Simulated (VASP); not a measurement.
# LiHf32O64 (a cell with a defect) (Li interstitial hop between voids) in VASP: single point with PBE

Aim: the single point of LiHf32O64 (a cell with a defect) (Li interstitial hop between voids) with PBE.

Program: VASP 6.6.1. These are calculated values, not measurements. Logs are shortened: lines on timing, memory, paths and dates and some standing lists are left out, and cuts for length are marked.

**1. The cell of the first run**

The cell holds a defect, 97 atoms: a = 10.589 Å, b = 11.438 Å, c = 10.203 Å, α = 90.00°, β = 90.00°, γ = 62.43°.

**2. Single point, PBE**

Input file INCAR:

```
  PREC = Accurate
  ENCUT = 520
  EDIFF = 1E-6
  ISMEAR = -1
  SIGMA = 0.01
  LREAL = Auto
  LASPH = T
  NELM = 80
  ALGO = Normal
  ISIF = 2
  LWAVE = F
  LCHARG = F
  GGA = PE
  NELECT = 706.0
  NBANDS = 408
```

Input file KPOINTS:

```
Automatic mesh
0
Gamma
  1 1 1
```

Input file POSCAR:

```
LiHf32O64
1.0
   10.5886410500      0.0000000000      0.0000000000
    5.2943205200     10.1394069600      0.0000000000
    0.0000000000      0.0000000000     10.2034546700
Hf O Li
32 64 1
Direct
    0.2012388429      0.6286238461      0.1191151467
    0.4744935997      0.1311413976      0.1099142434
    0.1521309276      0.1431356889      0.3894595633
    0.4155801166      0.6337890397      0.3690265819
    0.0827087784      0.3676810700      0.1221369664
    0.3357307532      0.8531902343      0.1148185627
    0.0502735246      0.8677823106      0.3684490324
    0.3001342533      0.3653067694      0.3715353400
    0.1981377981      0.6342572130      0.6183136206
    0.4498672136      0.1334228920      0.6197991959
    0.1681089589      0.1321118686      0.8706104243
    0.4188413354      0.6303882491      0.8652787007
    0.0822600863      0.3704370497      0.6265991477
    0.3312900635      0.8693683008      0.6162403032
    0.0507278873      0.8659899967      0.8685889521
    0.3021885777      0.3642538478      0.8714908124
    0.7009605808      0.6337075753      0.1200988332
    0.9505572401      0.1318447918      0.1204572412
    0.6681051461      0.1345731565      0.3712505345
    0.9172314936      0.6328836613      0.3711553707
    0.5852130219      0.3683508330      0.1191869851
    0.8382260619      0.8620989407      0.1194054405
    0.5500414121      0.8686559317      0.3674084044
    0.7965017636      0.3694409362      0.3707988247
    0.6969273680      0.6351956308      0.6186493893
    0.9445953854      0.1360071655      0.6252013858
    0.6750087379      0.1303853376      0.8636882590
    0.9179966920      0.6329308041      0.8698641085
    0.5807782236      0.3679901610      0.6190883582
    0.8328345568      0.8661757078      0.6181999337
    0.5498123677      0.8655384910      0.8684517437
    0.8006126516      0.3688968216      0.8707805628
    0.1679407263      0.0250334167      0.1933349109
    0.4172693151      0.5339087406      0.1903152474
    0.0450355245      0.0369985150      0.4459272028
    0.2984630104      0.5347716115      0.4401682710
    0.0011732218      0.7287611622      0.2450200526
    0.2425079954      0.2326532517      0.2557261324
    0.0188888832      0.7331251255      0.4943565844
    0.2640850414      0.2327084818      0.5019002059
    0.2495580197      0.7710176770      0.4915547883
    0.4973379599      0.2705175964      0.4933506506
    0.2307785464      0.7653106371      0.2419297267
    0.4818878434      0.2696883566      0.2423994696
    0.2021520092      0.4631079528      0.1930905819
    0.4600788542      0.9626814506      0.1783435178
    0.0836224408      0.4665718635      0.4453406368
    0.3318230028      0.9705890136      0.4348972131
    0.1645592940      0.0384107277      0.6869693870
    0.4144134428      0.5355417749      0.6887374156
    0.0516806114      0.0325200479      0.9403062306
    0.3032885162      0.5304952273      0.9414932796
   -0.0017696478      0.7319198282      0.7441462961
    0.2494643364      0.2325232639      0.7503003882
    0.0212314771      0.7293592248      0.9944180014
    0.2760894164      0.2264444074      1.0035916590
    0.2524074850      0.7642685643      0.9908559725
    0.5100742352      0.2661285823      0.9905907682
    0.2290414384      0.7706179494      0.7413346013
    0.4803935803      0.2696670536      0.7433406866
    0.1988313829      0.4681049906      0.6951880740
    0.4492488808      0.9670252943      0.6900287430
    0.0858389580      0.4640346342      0.9431656543
    0.3343832880      0.9637732304      0.9405052808
    0.6743959325      0.0326001315      0.1907326551
    0.9165951998      0.5329668709      0.1933934205
    0.5480677229      0.0363779658      0.4382709724
    0.7964200452      0.5373324122      0.4398968923
    0.4994553974      0.7309555706      0.2433906045
    0.7492896690      0.2315303064      0.2443455752
    0.5173267566      0.7351074900      0.4928202420
    0.7664013531      0.2316439225      0.4950534072
    0.7496068319      0.7703570861      0.4939138912
    0.9887316921      0.2782447742      0.5043932831
    0.7316949019      0.7688433881      0.2443077448
    0.9812004533      0.2644238475      0.2514186698
    0.7010685762      0.4660599006      0.1910147164
    0.9526621726      0.9637412759      0.1906358251
    0.5821865551      0.4673979473      0.4415971988
    0.8343100631      0.9658359743      0.4398232898
    0.6667280233      0.0361650343      0.6859295431
    0.9130518084      0.5361598584      0.6926919586
    0.5558963121      0.0334991979      0.9336753392
    0.8028384054      0.5331933141      0.9438102399
    0.4971386218      0.7333663625      0.7425608527
    0.7486601851      0.2343568031      0.7436281383
    0.5211844646      0.7276107990      0.9925758802
    0.7741717460      0.2313772402      0.9938117361
    0.7514316126      0.7682759979      0.9941857271
    1.0065331192      0.2653810041      1.0001609582
    0.7292302049      0.7698820090      0.7441814803
    0.9809147945      0.2689526134      0.7506015607
    0.6977726292      0.4681305345      0.6921144091
    0.9466597287      0.9684636428      0.6943446342
    0.5849872791      0.4657936128      0.9402186132
    0.8361991731      0.9648048489      0.9419103932
    0.2860135099      0.0838854781      0.1819875777
```

Potentials or basis: VASP PAW PBE potentials, release 64 (Hf_pv, O, Li_sv).

Run with:

```sh
$ cat potpaw_PBE.64/Hf_pv/POTCAR potpaw_PBE.64/O/POTCAR potpaw_PBE.64/Li_sv/POTCAR > POTCAR
$ mpirun -np 1 vasp_gam > vasp.out
```

OUTCAR:

```text
PREC = Accurate
   ENCUT = 520
   EDIFF = 1E-6
   ISMEAR = -1
   LREAL = Auto
   LASPH = T
   NELM = 80
   ISIF = 2
   GGA = PE
   NELECT = 706.0

 ion  position               nearest neighbor table
   1  0.201  0.629  0.119-  45 2.03  55 2.13  43 2.14  52 2.14  34 2.15  57 2.28  37 2.28   4 3.43
                             6 3.47  12 3.47  22 3.52  15 3.53   7 3.53  16 3.70   8 3.73   5 3.74
   2  0.474  0.131  0.110-  65 2.05  83 2.08  44 2.11  46 2.12  58 2.13  56 2.16  97 2.41  38 2.64
                            27 3.29  19 3.37  21 3.42  16 3.44   8 3.62  22 3.65  31 3.70   5 3.76
   3  0.152  0.143  0.389-  48 2.06  74 2.07  35 2.09  38 2.18  76 2.20  40 2.21  33 2.38  97 2.46
                            26 3.28  13 3.37  24 3.45  18 3.52   8 3.55   5 3.58  14 3.64   7 3.78
   4  0.416  0.634  0.369-  79 2.04  41 2.14  69 2.14  34 2.15  36 2.16  43 2.25  71 2.29   9 3.43
                             6 3.43   1 3.43  14 3.49   7 3.54  23 3.58  29 3.73  21 3.73  24 3.76
   5  0.083  0.368  0.122-  66 2.03  90 2.11  63 2.14  45 2.14  38 2.17  56 2.28  76 2.34  97 3.01
                             8 3.42  16 3.44  11 3.52  18 3.57   3 3.58  20 3.72   1 3.74  28 3.74
   6  0.336  0.853  0.115-  57 2.06  33 2.10  69 2.11  64 2.18  87 2.21  43 2.23  46 2.29  97 2.53
                            12 3.42  31 3.43   4 3.43   1 3.47  23 3.49  17 3.50  11 3.78  18 3.84
   7  0.050  0.868  0.368-  35 2.07  78 2.12  39 2.15  43 2.15  80 2.15  41 2.26  37 2.27  22 3.41
                            30 3.44   9 3.49   1 3.53   4 3.54  20 3.56  18 3.70  19 3.78   3 3.78
   8  0.300  0.365  0.372-  36 2.05  45 2.14  44 2.17  47 2.17  40 2.18  38 2.22  42 2.23   5 3.42
                            13 3.46  10 3.47  19 3.55   3 3.55   2 3.62   1 3.73   9 3.73  20 3.78
   9  0.198  0.634  0.618-  61 2.05  39 2.12  59 2.14  36 2.15  50 2.15  53 2.28  41 2.28  12 3.42
[... 37 lines left out ...]
  28  0.918  0.633  0.870-  63 2.07  53 2.13  82 2.13  89 2.14  84 2.16  55 2.27  91 2.28  17 3.43
                            25 3.46  22 3.47  30 3.51  15 3.54  31 3.56  13 3.66   5 3.74  32 3.76
  29  0.581  0.368  0.619-  50 2.04  42 2.14  79 2.14  86 2.14  93 2.17  72 2.25  60 2.26  24 3.42
                            32 3.47  19 3.48  27 3.48  26 3.52  10 3.54  12 3.67   4 3.73   9 3.78
  30  0.833  0.866  0.618-  81 2.05  73 2.12  53 2.14  80 2.15  94 2.17  39 2.24  91 2.28   7 3.44
                            15 3.44  20 3.47  28 3.51   9 3.54  25 3.55  27 3.68  19 3.72  26 3.78
  31  0.550  0.866  0.868-  83 2.06  91 2.12  87 2.15  64 2.15  62 2.16  85 2.24  89 2.29   6 3.43
                            14 3.45  25 3.47  17 3.50  12 3.55  28 3.56   2 3.70  10 3.73  11 3.77
  32  0.801  0.369  0.871-  84 2.03  92 2.11  88 2.13  95 2.14  93 2.16  86 2.27  90 2.35  21 3.41
                            26 3.46  29 3.47  18 3.52  27 3.55  11 3.57  17 3.71  25 3.74  12 3.75
  33  0.168  0.025  0.193-  97 1.68   6 2.10  18 2.18   3 2.38
  34  0.417  0.534  0.190-  21 2.04   4 2.15   1 2.15
  35  0.045  0.037  0.446-   7 2.07   3 2.09  26 2.16
  36  0.298  0.535  0.440-   8 2.05   9 2.15   4 2.16
  37  0.001  0.729  0.245-  22 2.12  20 2.13   7 2.27   1 2.28
  38  0.243  0.233  0.256-  97 1.72   5 2.17   3 2.18   8 2.22   2 2.64
  39  0.019  0.733  0.494-   9 2.12   7 2.15  30 2.24  20 2.28
  40  0.264  0.233  0.502-  10 2.13   8 2.18   3 2.21  13 2.24
  41  0.250  0.771  0.492-  14 2.13   4 2.14   7 2.26   9 2.28
  42  0.497  0.271  0.493-  29 2.14  19 2.15   8 2.23  10 2.26
  43  0.231  0.765  0.242-   1 2.14   7 2.15   6 2.23   4 2.25
  44  0.482  0.270  0.242-   2 2.11   8 2.17  19 2.28  21 2.28
  45  0.202  0.463  0.193-   1 2.03   8 2.14   5 2.14
  46  0.460  0.963  0.178-  97 1.72   2 2.12  23 2.20   6 2.29
  47  0.084  0.467  0.445-  20 2.05  13 2.16   8 2.17
  48  0.332  0.971  0.435-   3 2.06  23 2.16  14 2.18
  49  0.165  0.038  0.687-  14 2.05  26 2.16  11 2.17
  50  0.414  0.536  0.689-  29 2.04  12 2.11   9 2.15
  51  0.052  0.033  0.940-  15 2.04  11 2.15  18 2.17
  52  0.303  0.530  0.941-  16 2.04   1 2.14  12 2.17
  53  0.998  0.732  0.744-  28 2.13  30 2.14  15 2.25   9 2.28
  54  0.249  0.233  0.750-  11 2.12  13 2.15  16 2.21  10 2.31
  55  0.021  0.729  0.994-   1 2.13  15 2.15  22 2.23  28 2.27
[... 26 lines left out ...]
  82  0.913  0.536  0.693-  13 2.03  28 2.13  25 2.17
  83  0.556  0.033  0.934-  31 2.06   2 2.08  27 2.15
  84  0.803  0.533  0.944-  32 2.03  17 2.14  28 2.16
[... 307 lines left out ...]
   NELM   =     80;   NELMIN=  2; NELMDL= -5     # of ELM steps
   EDIFF  = 0.1E-05   stopping-criterion for ELM
   LREAL  =      T    real-space projection
   EDIFFG = 0.1E-04   stopping-criterion for IOM
   NSW    =      0    number of steps for IOM
   IBRION =     -1    ionic relax: 0-MD 1-quasi-New 2-CG
   NFREE  =      0    steps in history (QN), initial steepest desc. (CG)
   ISIF   =      2    stress and relaxation
   ISYM   =      2    0-nonsym 1-usesym 2-fastsym
   POTIM  = 0.5000    time-step for ionic-motion
   TEBEG  =    0.0;   TEEND  =   0.0 temperature during run
   PSTRESS=    0.0 pullay stress
   NELECT =     706.0000    total number of electrons
   NUPDOWN=      -1.0000    fix difference up-down
   EMIN   =  10.00;   EMAX   =-10.00  energy-range for DOS
   EFERMI =   0.00;   METHOD = LEGACY
   ISMEAR =    -1;   SIGMA  =   0.01  broadening in eV -4-tet -1-fermi 0-gaus
   EFERMI_NEDOS =   21; number of points for ismear=-14 and -15
   IALGO  =     38    algorithm
   IMIX   =      4    mixing-type and parameters
     AMIX     =   0.40;   BMIX     =  1.00
     AMIX_MAG =   1.60;   BMIX_MAG =  1.00
  volume/ion in A,a.u.               =      11.29        76.21
  Fermi-wavevector in a.u.,A,eV,Ry     =   1.414088  2.672239 27.206814  1.999644
  Thomas-Fermi vector in A             =   2.535666
   LORBIT       =      0    0 simple, 1 ext, 2 COOP (PROOUT), +10 PAW based schemes
   GGA     = PE    functional components
   LHFCALC =     F    Hartree Fock is set to
   AEXX    =    0.0000 exact exchange contribution
   IVDW    =     0    specifies the selected vdW correction
   LEPSILON=     F    determine dielectric tensor
   LRPA    =     F    only Hartree local field effects (RPA)
 non-spin polarized calculation
  energy-cutoff  :      520.00
  volume of cell :     1095.47
 maximum number of plane-waves:     14778
 NGX is ok and might be reduce to    80
   NGX = 39   NGY = 43   NGZ = 37

 number of electron     706.0000009 magnetization

 Free energy of the ion-electron system (eV)
  ---------------------------------------------------
  ext. energy  EPLUGINS =         0.00000000
  ---------------------------------------------------
  free energy    TOTEN  =      -980.17890584 eV

  energy without entropy =     -980.17890584  energy(sigma->0) =     -980.17890584

 E-fermi :   3.6044     XC(G=0): -11.5774

 val. band max:        3.3556768509   @ k =   0.0000   0.0000   0.0000
 cond. band min:       7.7060011062   @ k =   0.0000   0.0000   0.0000
 fundamental gap:      4.3503242553
 Fermi energy:         3.6043761125

 k-point     1 :       0.0000    0.0000    0.0000
  band No.  band energies     occupation
      1     -39.7508      2.00000
      2     -26.3601      2.00000
      3     -26.3198      2.00000
      4     -26.3029      2.00000
      5     -26.2892      2.00000
      6     -26.2755      2.00000
[... 357 lines left out ...]
    364       8.0890      0.00000
    365       8.0931      0.00000
 [bands above 365 left out]

------------------------ aborting loop because EDIFF is reached ----------------------------------------

  FORCE on cell =-STRESS in cart. coord.  units (eV):
  Direction    XX          YY          ZZ          XY          YZ          ZX
  --------------------------------------------------------------------------------------
  -------------------------------------------------------------------------------------
  Total      -17.5637469    -24.1695510    -21.5173368      0.7960224      4.0865423     -2.8793602
  in kB      -25.6878486    -35.3491638    -31.4701694      1.1642221      5.9767702     -4.2112068
  external PRESSURE =     -30.8357273 kB  Pullay stress =       0.0000000 kB

 VOLUME and BASIS-vectors are now :
 -----------------------------------------------------------------------------
  energy-cutoff  :      520.00
  volume of cell :     1095.47
      direct lattice vectors                 reciprocal lattice vectors
    10.588641050  0.000000000  0.000000000     0.094440825 -0.049312549  0.000000000
     5.294320520 10.139406960  0.000000000     0.000000000  0.098625097  0.000000000
     0.000000000  0.000000000 10.203454670     0.000000000  0.000000000  0.098006022

 POSITION                                       TOTAL-FORCE (eV/Angst)
 -----------------------------------------------------------------------------------
      5.45898      6.37387      1.21539         0.063762      0.005283     -0.029399
      5.71855      1.32970      1.12151         0.225150     -0.001146     -0.041303
      2.36867      1.45131      3.97383         0.042510     -0.138228     -0.051993
      7.75591      6.42625      3.76535        -0.065643     -0.018149     -0.013333
      2.82239      3.72807      1.24622         0.027760      0.052243     -0.020288
      8.07199      8.65084      1.17155         0.012128     -0.070380      0.007908
[... 89 lines left out ...]
     13.96220      9.78255      9.61074         0.026411     -0.002614     -0.002899
      3.47261      0.85055      1.85690        -0.196238      0.475717     -1.009943
 -----------------------------------------------------------------------------------
    total drift:                               -0.007304     -0.008202     -0.029628

  FREE ENERGIE OF THE ION-ELECTRON SYSTEM (eV)
  ---------------------------------------------------
  free  energy   TOTEN  =      -980.1789058436 eV

  energy  without entropy=     -980.1789058436  energy(sigma->0) =     -980.17890584
```

Run time: 15 min. Hardware: 1 thread of Intel Xeon Platinum 8375C at 2.90GHz (Ice Lake), shared host; peak memory 1.1 GiB.

Results:

```yaml
Free_energy: -980.1789 eV
Largest_force: 1.133 eV/Å
```

Forces on the atoms (eV/Å):
```
Hf   0.064  0.005 -0.029
Hf   0.225 -0.001 -0.041
Hf   0.043 -0.138 -0.052
Hf  -0.066 -0.018 -0.013
Hf   0.028  0.052 -0.020
Hf   0.012 -0.070  0.008
Hf  -0.046  0.005 -0.026
Hf  -0.062  0.010 -0.027
Hf   0.045  0.004 -0.023
Hf   0.038 -0.009 -0.031
Hf  -0.057 -0.024 -0.060
Hf  -0.049  0.006 -0.020
Hf   0.031 -0.019 -0.071
Hf   0.045  0.004 -0.013
Hf  -0.041  0.027 -0.028
Hf  -0.059  0.008 -0.042
Hf   0.057 -0.006 -0.043
Hf   0.000 -0.010 -0.029
Hf  -0.022 -0.009 -0.002
Hf  -0.052  0.031 -0.021
Hf   0.074  0.021 -0.024
Hf   0.060  0.002 -0.031
Hf  -0.053  0.055 -0.013
Hf  -0.004 -0.036 -0.025
Hf   0.050  0.004 -0.032
Hf   0.063 -0.010 -0.070
Hf  -0.045 -0.008 -0.039
Hf  -0.053  0.002 -0.046
Hf   0.049  0.010 -0.044
Hf   0.049  0.028 -0.034
Hf  -0.043  0.023 -0.048
Hf  -0.051  0.004 -0.038
O   -0.177 -0.082  0.083
O   -0.016 -0.004  0.005
O    0.036 -0.006  0.012
O    0.024 -0.023  0.017
O   -0.025  0.030  0.022
O   -0.053  0.198  0.117
O    0.016  0.029  0.028
O    0.047  0.023  0.037
O    0.023 -0.050  0.030
O    0.030 -0.034  0.038
O    0.002 -0.044  0.031
O    0.005 -0.047  0.021
O   -0.021  0.007  0.007
O   -0.063  0.058  0.138
O    0.027  0.017  0.014
O    0.003 -0.060  0.189
O   -0.022 -0.033  0.050
O   -0.009 -0.014  0.019
O    0.011 -0.007  0.031
O    0.000 -0.026  0.012
O   -0.021  0.026  0.023
O   -0.031  0.049  0.057
O    0.015  0.032  0.025
O    0.013 -0.034  0.083
O    0.037 -0.036  0.040
O    0.006 -0.068  0.057
O   -0.044 -0.060  0.030
O   -0.022 -0.045  0.026
O   -0.015 -0.015  0.020
O   -0.012  0.013  0.057
O    0.021 -0.010  0.017
O    0.021  0.018  0.072
O   -0.018 -0.027  0.010
O   -0.013  0.006  0.019
O    0.029 -0.008  0.020
O    0.029 -0.025  0.023
O   -0.013  0.033  0.022
O   -0.023  0.032  0.021
O    0.016  0.016  0.031
O    0.017  0.038  0.023
O    0.019 -0.042  0.029
O    0.081 -0.111 -0.036
O   -0.041 -0.017  0.023
O   -0.037 -0.039  0.003
O   -0.018  0.007  0.013
O   -0.021  0.004  0.011
O    0.027 -0.004  0.010
O    0.022  0.007  0.015
O   -0.010 -0.011  0.021
O    0.003 -0.020  0.022
O    0.037 -0.023  0.049
O    0.010 -0.017  0.017
O   -0.010  0.023  0.042
O   -0.001  0.011  0.012
O    0.011  0.055  0.060
O    0.035  0.033  0.024
O    0.027 -0.050  0.038
O    0.032 -0.045  0.019
O   -0.030 -0.041  0.035
O   -0.030 -0.026  0.017
O   -0.005  0.012  0.009
O   -0.010 -0.001  0.016
O    0.020  0.013  0.014
O    0.026 -0.003 -0.003
Li  -0.196  0.476 -1.010
```

Caveat: the k points lie up to 0.67 Å⁻¹ apart; the cell carries a net charge on a neutralising background, which shifts energy and pressure; the cell is charged against a uniform background, so pressure and absolute levels hang on convention; the cutoff is under 1.25 times the usual one of these potentials, so pressure, stress and relaxed cells hold a basis-set (Pulay) error; spin-orbit coupling is left out, which moves the levels of the heavy elements.
